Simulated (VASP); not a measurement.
# CaF2 (Fluorite): how numerical settings change the zone-centre modes, part 2 of 3

Aim: test the modes of CaF2 (Fluorite) against the numerical settings. The starting structure is a measured crystal structure from the Crystallography Open Database.

VASP 6.6.1.

### 2. Reference modes (continued)

Level of this step: LDA; plane waves and PAW (Ca_sv, F) (VASP).

Parts of OUTCAR (step 2):

```text
ion  position               nearest neighbor table
   1  0.000  0.000  0.000-   2 2.31   2 2.31   2 2.31   3 2.31   3 2.31   3 2.31   3 2.31   2 2.31

  LATTYP: Found a face centered cubic cell.
 ALAT       =     5.3371533002

 Subroutine GETGRP returns: Found 48 space group operations
 (whereof 48 operations were pure point group operations)

The static configuration has the point symmetry O_h .

 Found     29 irreducible k-points:

   k-points           NKPTS =     29   k-points in BZ     NKDIM =     29   number of bands    NBANDS=     18

   dimension x,y,z NGX =    28 NGY =   28 NGZ =   28
   dimension x,y,z NGXF=    56 NGYF=   56 NGZF=   56

   ENCUT  =  520.0 eV  38.22 Ry    6.18 a.u.   7.02  7.02  7.02*2*pi/ulx,y,z

   NELECT =      24.0000    total number of electrons

 k-points in reciprocal lattice and weights: Automatic mesh
   0.00000000  0.00000000  0.00000000       0.002
   0.12500000  0.00000000  0.00000000       0.016
   0.25000000  0.00000000  0.00000000       0.016
   0.37500000  0.00000000  0.00000000       0.016
   0.50000000  0.00000000  0.00000000       0.008
   0.12500000  0.12500000  0.00000000       0.012
   0.25000000  0.12500000  0.00000000       0.047
   0.37500000  0.12500000  0.00000000       0.047
   0.50000000  0.12500000  0.00000000       0.047
[...]
-0.37500000  0.50000000  0.12500000       0.023
  -0.25000000  0.50000000  0.25000000       0.012

 average (electrostatic) potential at core
       1 -44.9586       2 -76.5042       3 -76.5042

  Total       -0.0058953     -0.0058953     -0.0058953      0.0000000      0.0000000      0.0000000
  in kB       -0.2485135     -0.2485135     -0.2485135      0.0000000      0.0000000      0.0000000
  external PRESSURE =      -0.2485135 kB  Pullay stress =       0.0000000 kB

  energy-cutoff  :      520.00
  volume of cell :       38.01
      direct lattice vectors                 reciprocal lattice vectors
     0.000000000  2.668576650  2.668576650    -0.187365800  0.187365800  0.187365800
     2.668576650  0.000000000  2.668576650     0.187365800 -0.187365800  0.187365800
     2.668576650  2.668576650  0.000000000     0.187365800  0.187365800 -0.187365800

 POSITION                                       TOTAL-FORCE (eV/Angst)
 -----------------------------------------------------------------------------------
      0.00000      0.00000      0.00000         0.000000     -0.000000      0.000000
      4.00286      4.00286      4.00286         0.000000      0.000000      0.000000
      1.33429      1.33429      1.33429        -0.000000     -0.000000     -0.000000
 -----------------------------------------------------------------------------------
    total drift:                                0.000000      0.000000      0.000000

 MACROSCOPIC STATIC DIELECTRIC TENSOR (including local field effects in DFT)
 ------------------------------------------------------
           2.358861    -0.000000     0.000000
          -0.000000     2.358861     0.000000
           0.000000    -0.000000     2.358861
 ------------------------------------------------------

 PIEZOELECTRIC TENSOR (including local field effects)  for field in x, y, z        (C/m^2)
          XX          YY          ZZ          XY          YZ          ZX
  --------------------------------------------------------------------------------
  x     0.00000     0.00000     0.00000     0.00000     0.00000     0.00000
  y     0.00000     0.00000     0.00000     0.00000     0.00000     0.00000
  z     0.00000     0.00000     0.00000     0.00000     0.00000     0.00000

 BORN EFFECTIVE CHARGES (including local field effects) (in |e|, cummulative output)
 ---------------------------------------------------------------------------------
 ion    1
    1     2.37711     0.00000     0.00000
    2     0.00000     2.37711     0.00000
    3     0.00000     0.00000     2.37711
 ion    2
    1    -1.18855     0.00000     0.00000
    2     0.00000    -1.18855     0.00000
    3     0.00000     0.00000    -1.18855
 ion    3
    1    -1.18855     0.00000     0.00000
    2     0.00000    -1.18855     0.00000
    3     0.00000     0.00000    -1.18855

 Eigenvectors and eigenvalues of the dynamical matrix
 ----------------------------------------------------

   1 f  =   10.178711 THz    63.954727 2PiTHz  339.525249 cm-1    42.095747 meV
             X         Y         Z           dx          dy          dz
      0.000000  0.000000  0.000000    -0.000000   -0.000000   -0.000000
      4.002865  4.002865  4.002865    -0.703318   -0.035831    0.063713
      1.334288  1.334288  1.334288     0.703318    0.035831   -0.063713

   2 f  =   10.178711 THz    63.954727 2PiTHz  339.525249 cm-1    42.095747 meV
             X         Y         Z           dx          dy          dz
      0.000000  0.000000  0.000000     0.000000   -0.000000    0.000000
      4.002865  4.002865  4.002865     0.063342    0.008851    0.704208
      1.334288  1.334288  1.334288    -0.063342   -0.008851   -0.704208

   3 f  =   10.178711 THz    63.954727 2PiTHz  339.525249 cm-1    42.095747 meV
             X         Y         Z           dx          dy          dz
      0.000000  0.000000  0.000000     0.000000    0.000000    0.000000
      4.002865  4.002865  4.002865     0.036482   -0.706143    0.005594
      1.334288  1.334288  1.334288    -0.036482    0.706143   -0.005594

   4 f  =    8.455248 THz    53.125890 2PiTHz  282.036717 cm-1    34.968080 meV
             X         Y         Z           dx          dy          dz
      0.000000  0.000000  0.000000     0.060997    0.047614    0.693558
      4.002865  4.002865  4.002865    -0.044267   -0.034555   -0.503330
      1.334288  1.334288  1.334288    -0.044267   -0.034555   -0.503330

   5 f  =    8.455248 THz    53.125890 2PiTHz  282.036717 cm-1    34.968080 meV
             X         Y         Z           dx          dy          dz
      0.000000  0.000000  0.000000     0.604168   -0.348047   -0.029241
      4.002865  4.002865  4.002865    -0.438458    0.252585    0.021221
      1.334288  1.334288  1.334288    -0.438458    0.252585    0.021221

   6 f  =    8.455248 THz    53.125890 2PiTHz  282.036717 cm-1    34.968080 meV
             X         Y         Z           dx          dy          dz
      0.000000  0.000000  0.000000    -0.343905   -0.602998    0.071643
      4.002865  4.002865  4.002865     0.249580    0.437609   -0.051993
      1.334288  1.334288  1.334288     0.249580    0.437609   -0.051993

   7 f/i=    0.002911 THz     0.018292 2PiTHz    0.097108 cm-1     0.012040 meV
             X         Y         Z           dx          dy          dz
      0.000000  0.000000  0.000000    -0.478435    0.445870    0.292042
      4.002865  4.002865  4.002865    -0.329627    0.307191    0.201208
      1.334288  1.334288  1.334288    -0.329627    0.307191    0.201208

   8 f/i=    0.002911 THz     0.018292 2PiTHz    0.097108 cm-1     0.012040 meV
             X         Y         Z           dx          dy          dz
      0.000000  0.000000  0.000000     0.212693   -0.200131    0.653987
      4.002865  4.002865  4.002865     0.146539   -0.137884    0.450577
      1.334288  1.334288  1.334288     0.146539   -0.137884    0.450577

   9 f/i=    0.002911 THz     0.018292 2PiTHz    0.097108 cm-1     0.012040 meV
             X         Y         Z           dx          dy          dz
      0.000000  0.000000  0.000000    -0.488724   -0.523581   -0.001279
      4.002865  4.002865  4.002865    -0.336716   -0.360731   -0.000881
      1.334288  1.334288  1.334288    -0.336716   -0.360731   -0.000881

 MACROSCOPIC STATIC DIELECTRIC TENSOR IONIC CONTRIBUTION
 ------------------------------------------------------
           4.714097    -0.000000    -0.000000
          -0.000000     4.714097    -0.000000
          -0.000000    -0.000000     4.714097
 ------------------------------------------------------

 ELASTIC MODULI CONTR FROM IONIC RELAXATION (kBar)
 Direction    XX          YY          ZZ          XY          YZ          ZX
 --------------------------------------------------------------------------------
 XX           0.0000      0.0000      0.0000      0.0000      0.0000      0.0000
 YY           0.0000      0.0000      0.0000      0.0000      0.0000      0.0000
 ZZ           0.0000      0.0000      0.0000      0.0000      0.0000      0.0000
 XY           0.0000      0.0000      0.0000   -133.3613     -0.0000      0.0000
 YZ           0.0000      0.0000      0.0000     -0.0000   -133.3613      0.0000
 ZX           0.0000      0.0000      0.0000      0.0000      0.0000   -133.3613
 --------------------------------------------------------------------------------

 PIEZOELECTRIC TENSOR IONIC CONTR  for field in x, y, z        (C/m^2)
          XX          YY          ZZ          XY          YZ          ZX
  --------------------------------------------------------------------------------
  x     0.00000     0.00000     0.00000     0.00000     0.00000     0.00000
  y     0.00000     0.00000     0.00000    -0.00000    -0.00000    -0.00000
  z     0.00000     0.00000     0.00000    -0.00000    -0.00000     0.00000
```

Energies printed during the response cycles are not total energies of the cell.

Reference: the zone-centre modes are T2g 339.5, T1u 282.0 cm⁻¹.

### 3. Modes with a 4×4×4 mesh

Against step 2 the input has a 4×4×4 mesh.

File INCAR:

```
SYSTEM = CaF2
PREC = Accurate
ENCUT = 520
EDIFF = 1E-08
NELM = 100
ISMEAR = 0
SIGMA = 0.03
LREAL = .FALSE.
ALGO = Normal
GGA = CA
NBANDS = 18
LORBIT = 11
LWAVE = .FALSE.
LCHARG = .FALSE.
KPAR = 2
IBRION = 8
LEPSILON = .TRUE.
ISIF = 2
```

File POSCAR:

```
CaF2
1.0
    0.0000000000      2.6685766501      2.6685766501
    2.6685766501      0.0000000000      2.6685766501
    2.6685766501      2.6685766501      0.0000000000
Ca F
1 2
Direct
    0.0000000000      0.0000000000      0.0000000000
    0.7500000000      0.7500000000      0.7500000000
    0.2500000000      0.2500000000      0.2500000000
```

File KPOINTS:

```
Automatic mesh
0
Gamma
4 4 4
0 0 0
```

PAW data sets: Ca_sv and F (LDA family, release 64).

Started as:

```console
$ mpirun -np 2 vasp_std
```

The program printed:

```text
[... set-up lines as in an earlier step ...]
 entering main loop
       N       E                     dE             d eps       ncg     rms          rms(c)
DAV:   1     0.215610561564E+03    0.21561E+03   -0.14021E+04   288   0.138E+03
DAV:   2    -0.100597879191E+02   -0.22567E+03   -0.22008E+03   354   0.361E+02
DAV:   3    -0.199036840216E+02   -0.98439E+01   -0.98237E+01   314   0.811E+01
DAV:   4    -0.202831889222E+02   -0.37950E+00   -0.37908E+00   484   0.126E+01
[...]
DAV:  13    -0.190071287423E+02   -0.15804E-07   -0.80164E-07   320   0.102E-02    0.134E-03
DAV:  14    -0.190071287187E+02    0.23679E-07   -0.15020E-07   364   0.291E-03    0.258E-04
DAV:  15    -0.190071287185E+02    0.19327E-09   -0.21804E-09   166   0.487E-04
   1 F= -.19007129E+02 E0= -.19007129E+02  d E =-.169666E-29
 Linear response reoptimize wavefunctions to high precision
DAV:   1    -0.190071287187E+02   -0.20827E-09   -0.12654E-09   226   0.312E-04
DAV:   2    -0.190071287186E+02    0.10596E-09   -0.37747E-10   148   0.136E-04
[...]
RMM:  30    -0.404413581770E+00    0.18900E-08    0.91292E-08   580   0.337E-05    0.518E-07
 first order change of Fermi-energy  -0.37315E-04
 force on displaced ion       1 direction 1 :  -5.709   0.000   0.000
 Born effective charge ion    1 direction 1 :   2.376   0.000   0.000
 Linear response progress:
  Degree of freedom:   2/  2
       N       E                     dE             d eps       ncg     rms          rms(c)
RMM:   1    -0.534320358189E+00   -0.53432E+00    0.49942E-01  1268   0.452E+00
RMM:   2    -0.522243012012E+00    0.12077E-01   -0.13260E-02  1099   0.883E-01    0.892E-02
RMM:   3    -0.523505433641E+00   -0.12624E-02   -0.14861E-03  1271   0.212E-01    0.458E-02
RMM:   4    -0.525150002328E+00   -0.16446E-02   -0.73525E-04  1242   0.134E-01    0.101E-02
[...]
RMM:  16    -0.525279547566E+00    0.26955E-07   -0.81986E-09  1457   0.100E-05    0.155E-06
RMM:  17    -0.525279559167E+00   -0.11601E-07   -0.18788E-08  1401   0.511E-06    0.281E-07
RMM:  18    -0.525279561827E+00   -0.26601E-08    0.31111E-10  1244   0.259E-06    0.134E-07
 first order change of Fermi-energy   0.47867E-04
 force on displaced ion       2 direction 1 :  -5.452   0.000   0.000
 Born effective charge ion    2 direction 1 :  -1.190   0.000   0.000
 Born effective charges drift removed
 Linear response finished
```

Wall time 86 s (2 MPI ranks of Intel Xeon Platinum 8488C (Sapphire Rapids), shared host); peak memory 0.37 GiB; 2.8 min of CPU time.

OUTCAR, selected parts (step 3):

```text
  Total       -0.0073113     -0.0073113     -0.0073113      0.0000000      0.0000000      0.0000000
  in kB       -0.3082005     -0.3082005     -0.3082005      0.0000000      0.0000000      0.0000000
  external PRESSURE =      -0.3082005 kB  Pullay stress =       0.0000000 kB

 POSITION                                       TOTAL-FORCE (eV/Angst)
 -----------------------------------------------------------------------------------
      0.00000      0.00000      0.00000        -0.000000      0.000000      0.000000
      4.00286      4.00286      4.00286        -0.000000     -0.000000     -0.000000
      1.33429      1.33429      1.33429         0.000000      0.000000      0.000000
 -----------------------------------------------------------------------------------
    total drift:                                0.000000      0.000000      0.000000

 MACROSCOPIC STATIC DIELECTRIC TENSOR (including local field effects in DFT)
 ------------------------------------------------------
           2.359686     0.000000     0.000000
          -0.000000     2.359686     0.000000
           0.000000    -0.000000     2.359686
 ------------------------------------------------------

 MACROSCOPIC STATIC DIELECTRIC TENSOR IONIC CONTRIBUTION
 ------------------------------------------------------
           4.716660     0.000000     0.000000
           0.000000     4.716660     0.000000
           0.000000     0.000000     4.716660
 ------------------------------------------------------

[... 1 part as in an earlier step ...]

[... 1 further part left out ...]
```

With a 4×4×4 mesh the modes are T2g 339.6, T1u 281.9 cm⁻¹; the largest shift is +0.1 cm⁻¹, in T2g, from the reference.

### 4. Modes with a cutoff of 400 eV

Against step 2 the input has ENCUT = 400.

Changes to INCAR since step 3:

```diff
@@ -2,3 +2,3 @@
 PREC = Accurate
-ENCUT = 520
+ENCUT = 400
 EDIFF = 1E-08
```

POSCAR is that of step 3.

File KPOINTS:

```
Automatic mesh
0
Gamma
8 8 8
0 0 0
```

Started as:

```console
$ mpirun -np 2 vasp_std
```

The program printed:

```text
[... set-up lines as in an earlier step ...]
 entering main loop
       N       E                     dE             d eps       ncg     rms          rms(c)
DAV:   1     0.182170992574E+03    0.18217E+03   -0.12054E+04  1044   0.113E+03
DAV:   2    -0.115042630498E+02   -0.19368E+03   -0.18573E+03  1240   0.326E+02
DAV:   3    -0.199697001956E+02   -0.84654E+01   -0.84409E+01  1136   0.735E+01
DAV:   4    -0.202675967706E+02   -0.29790E+00   -0.29758E+00  1668   0.110E+01
[...]
DAV:  13    -0.190536765040E+02   -0.12612E-06   -0.12461E-06  1146   0.101E-02    0.231E-03
DAV:  14    -0.190536764127E+02    0.91238E-07   -0.49326E-07  1126   0.497E-03    0.275E-04
DAV:  15    -0.190536764140E+02   -0.12628E-08   -0.52325E-09   690   0.795E-04
   1 F= -.19053676E+02 E0= -.19053676E+02  d E =-.362884E-41
 Linear response reoptimize wavefunctions to high precision
DAV:   1    -0.190536764136E+02    0.37380E-09   -0.14202E-09   830   0.377E-04
DAV:   2    -0.190536764136E+02    0.19099E-10   -0.40180E-10   550   0.138E-04
 Linear response G [H, r] |phi>, progress :
  Direction:   1
[...]
RMM:  29    -0.404941763831E+00   -0.73869E-08   -0.95436E-08  3145   0.283E-05    0.120E-06
 first order change of Fermi-energy  -0.16900E-04
 force on displaced ion       1 direction 1 :  -5.801   0.000   0.000
 Born effective charge ion    1 direction 1 :   2.375   0.000   0.000
 Linear response progress:
  Degree of freedom:   2/  2
       N       E                     dE             d eps       ncg     rms          rms(c)
RMM:   1    -0.531853048640E+00   -0.53185E+00    0.52346E-01  6773   0.432E+00
RMM:   2    -0.522447779904E+00    0.94053E-02   -0.14556E-02  5830   0.839E-01    0.922E-02
RMM:   3    -0.523811206259E+00   -0.13634E-02   -0.15641E-03  7014   0.204E-01    0.518E-02
RMM:   4    -0.525586812125E+00   -0.17756E-02   -0.62065E-04  6711   0.130E-01    0.931E-03
[...]
RMM:  11    -0.525690289657E+00    0.10535E-06   -0.26862E-07  8851   0.341E-04    0.201E-05
RMM:  12    -0.525690375691E+00   -0.86034E-07   -0.18747E-07  8700   0.163E-04    0.324E-06
RMM:  13    -0.525690382682E+00   -0.69917E-08    0.26500E-08  8981   0.770E-05    0.544E-06
 first order change of Fermi-energy   0.39290E-04
 force on displaced ion       2 direction 1 :  -5.608  -0.000  -0.000
 Born effective charge ion    2 direction 1 :  -1.175   0.000   0.000
 Born effective charges drift removed
 Linear response finished
```

Wall time 4.3 min (2 MPI ranks); peak memory 0.55 GiB; 8.6 min of CPU time.

Parts of OUTCAR (step 4):

```text
  Total       -2.1400878     -2.1400878     -2.1400878      0.0000000     -0.0000000     -0.0000000
  in kB      -90.2138316    -90.2138316    -90.2138316      0.0000000     -0.0000000     -0.0000000
  external PRESSURE =     -90.2138316 kB  Pullay stress =       0.0000000 kB

 POSITION                                       TOTAL-FORCE (eV/Angst)
 -----------------------------------------------------------------------------------
      0.00000      0.00000      0.00000         0.000000     -0.000000      0.000000
      4.00286      4.00286      4.00286        -0.000000     -0.000000     -0.000000
      1.33429      1.33429      1.33429         0.000000      0.000000      0.000000
 -----------------------------------------------------------------------------------
    total drift:                                0.000000      0.000000      0.000000

 MACROSCOPIC STATIC DIELECTRIC TENSOR (including local field effects in DFT)
 ------------------------------------------------------
           2.348770     0.000000     0.000000
           0.000000     2.348770     0.000000
           0.000000    -0.000000     2.348770
 ------------------------------------------------------

 MACROSCOPIC STATIC DIELECTRIC TENSOR IONIC CONTRIBUTION
 ------------------------------------------------------
           4.599787     0.000000    -0.000000
           0.000000     4.599787    -0.000000
          -0.000000    -0.000000     4.599787
 ------------------------------------------------------

[... 1 part as in an earlier step ...]

[... 1 further part left out ...]
```

With a cutoff of 400 eV the modes are T2g 345.1, T1u 284.3 cm⁻¹; the largest shift is +5.6 cm⁻¹, in T2g, from the reference.

(Continued in part 3 of 3.)

[Lines on the potential files, build, host, timing and source positions are cut from VASP's logs without a mark.]

[Logs are printed without paths, hosts, clocks, repeated set-up lines and the standing remarks that a program may print on its own settings, such as how far it seeks lower states.]

[Hosts, paths, dates, database ids (printed as entryN), source tags and the programs' standing remarks are cut or masked in the printed files.]
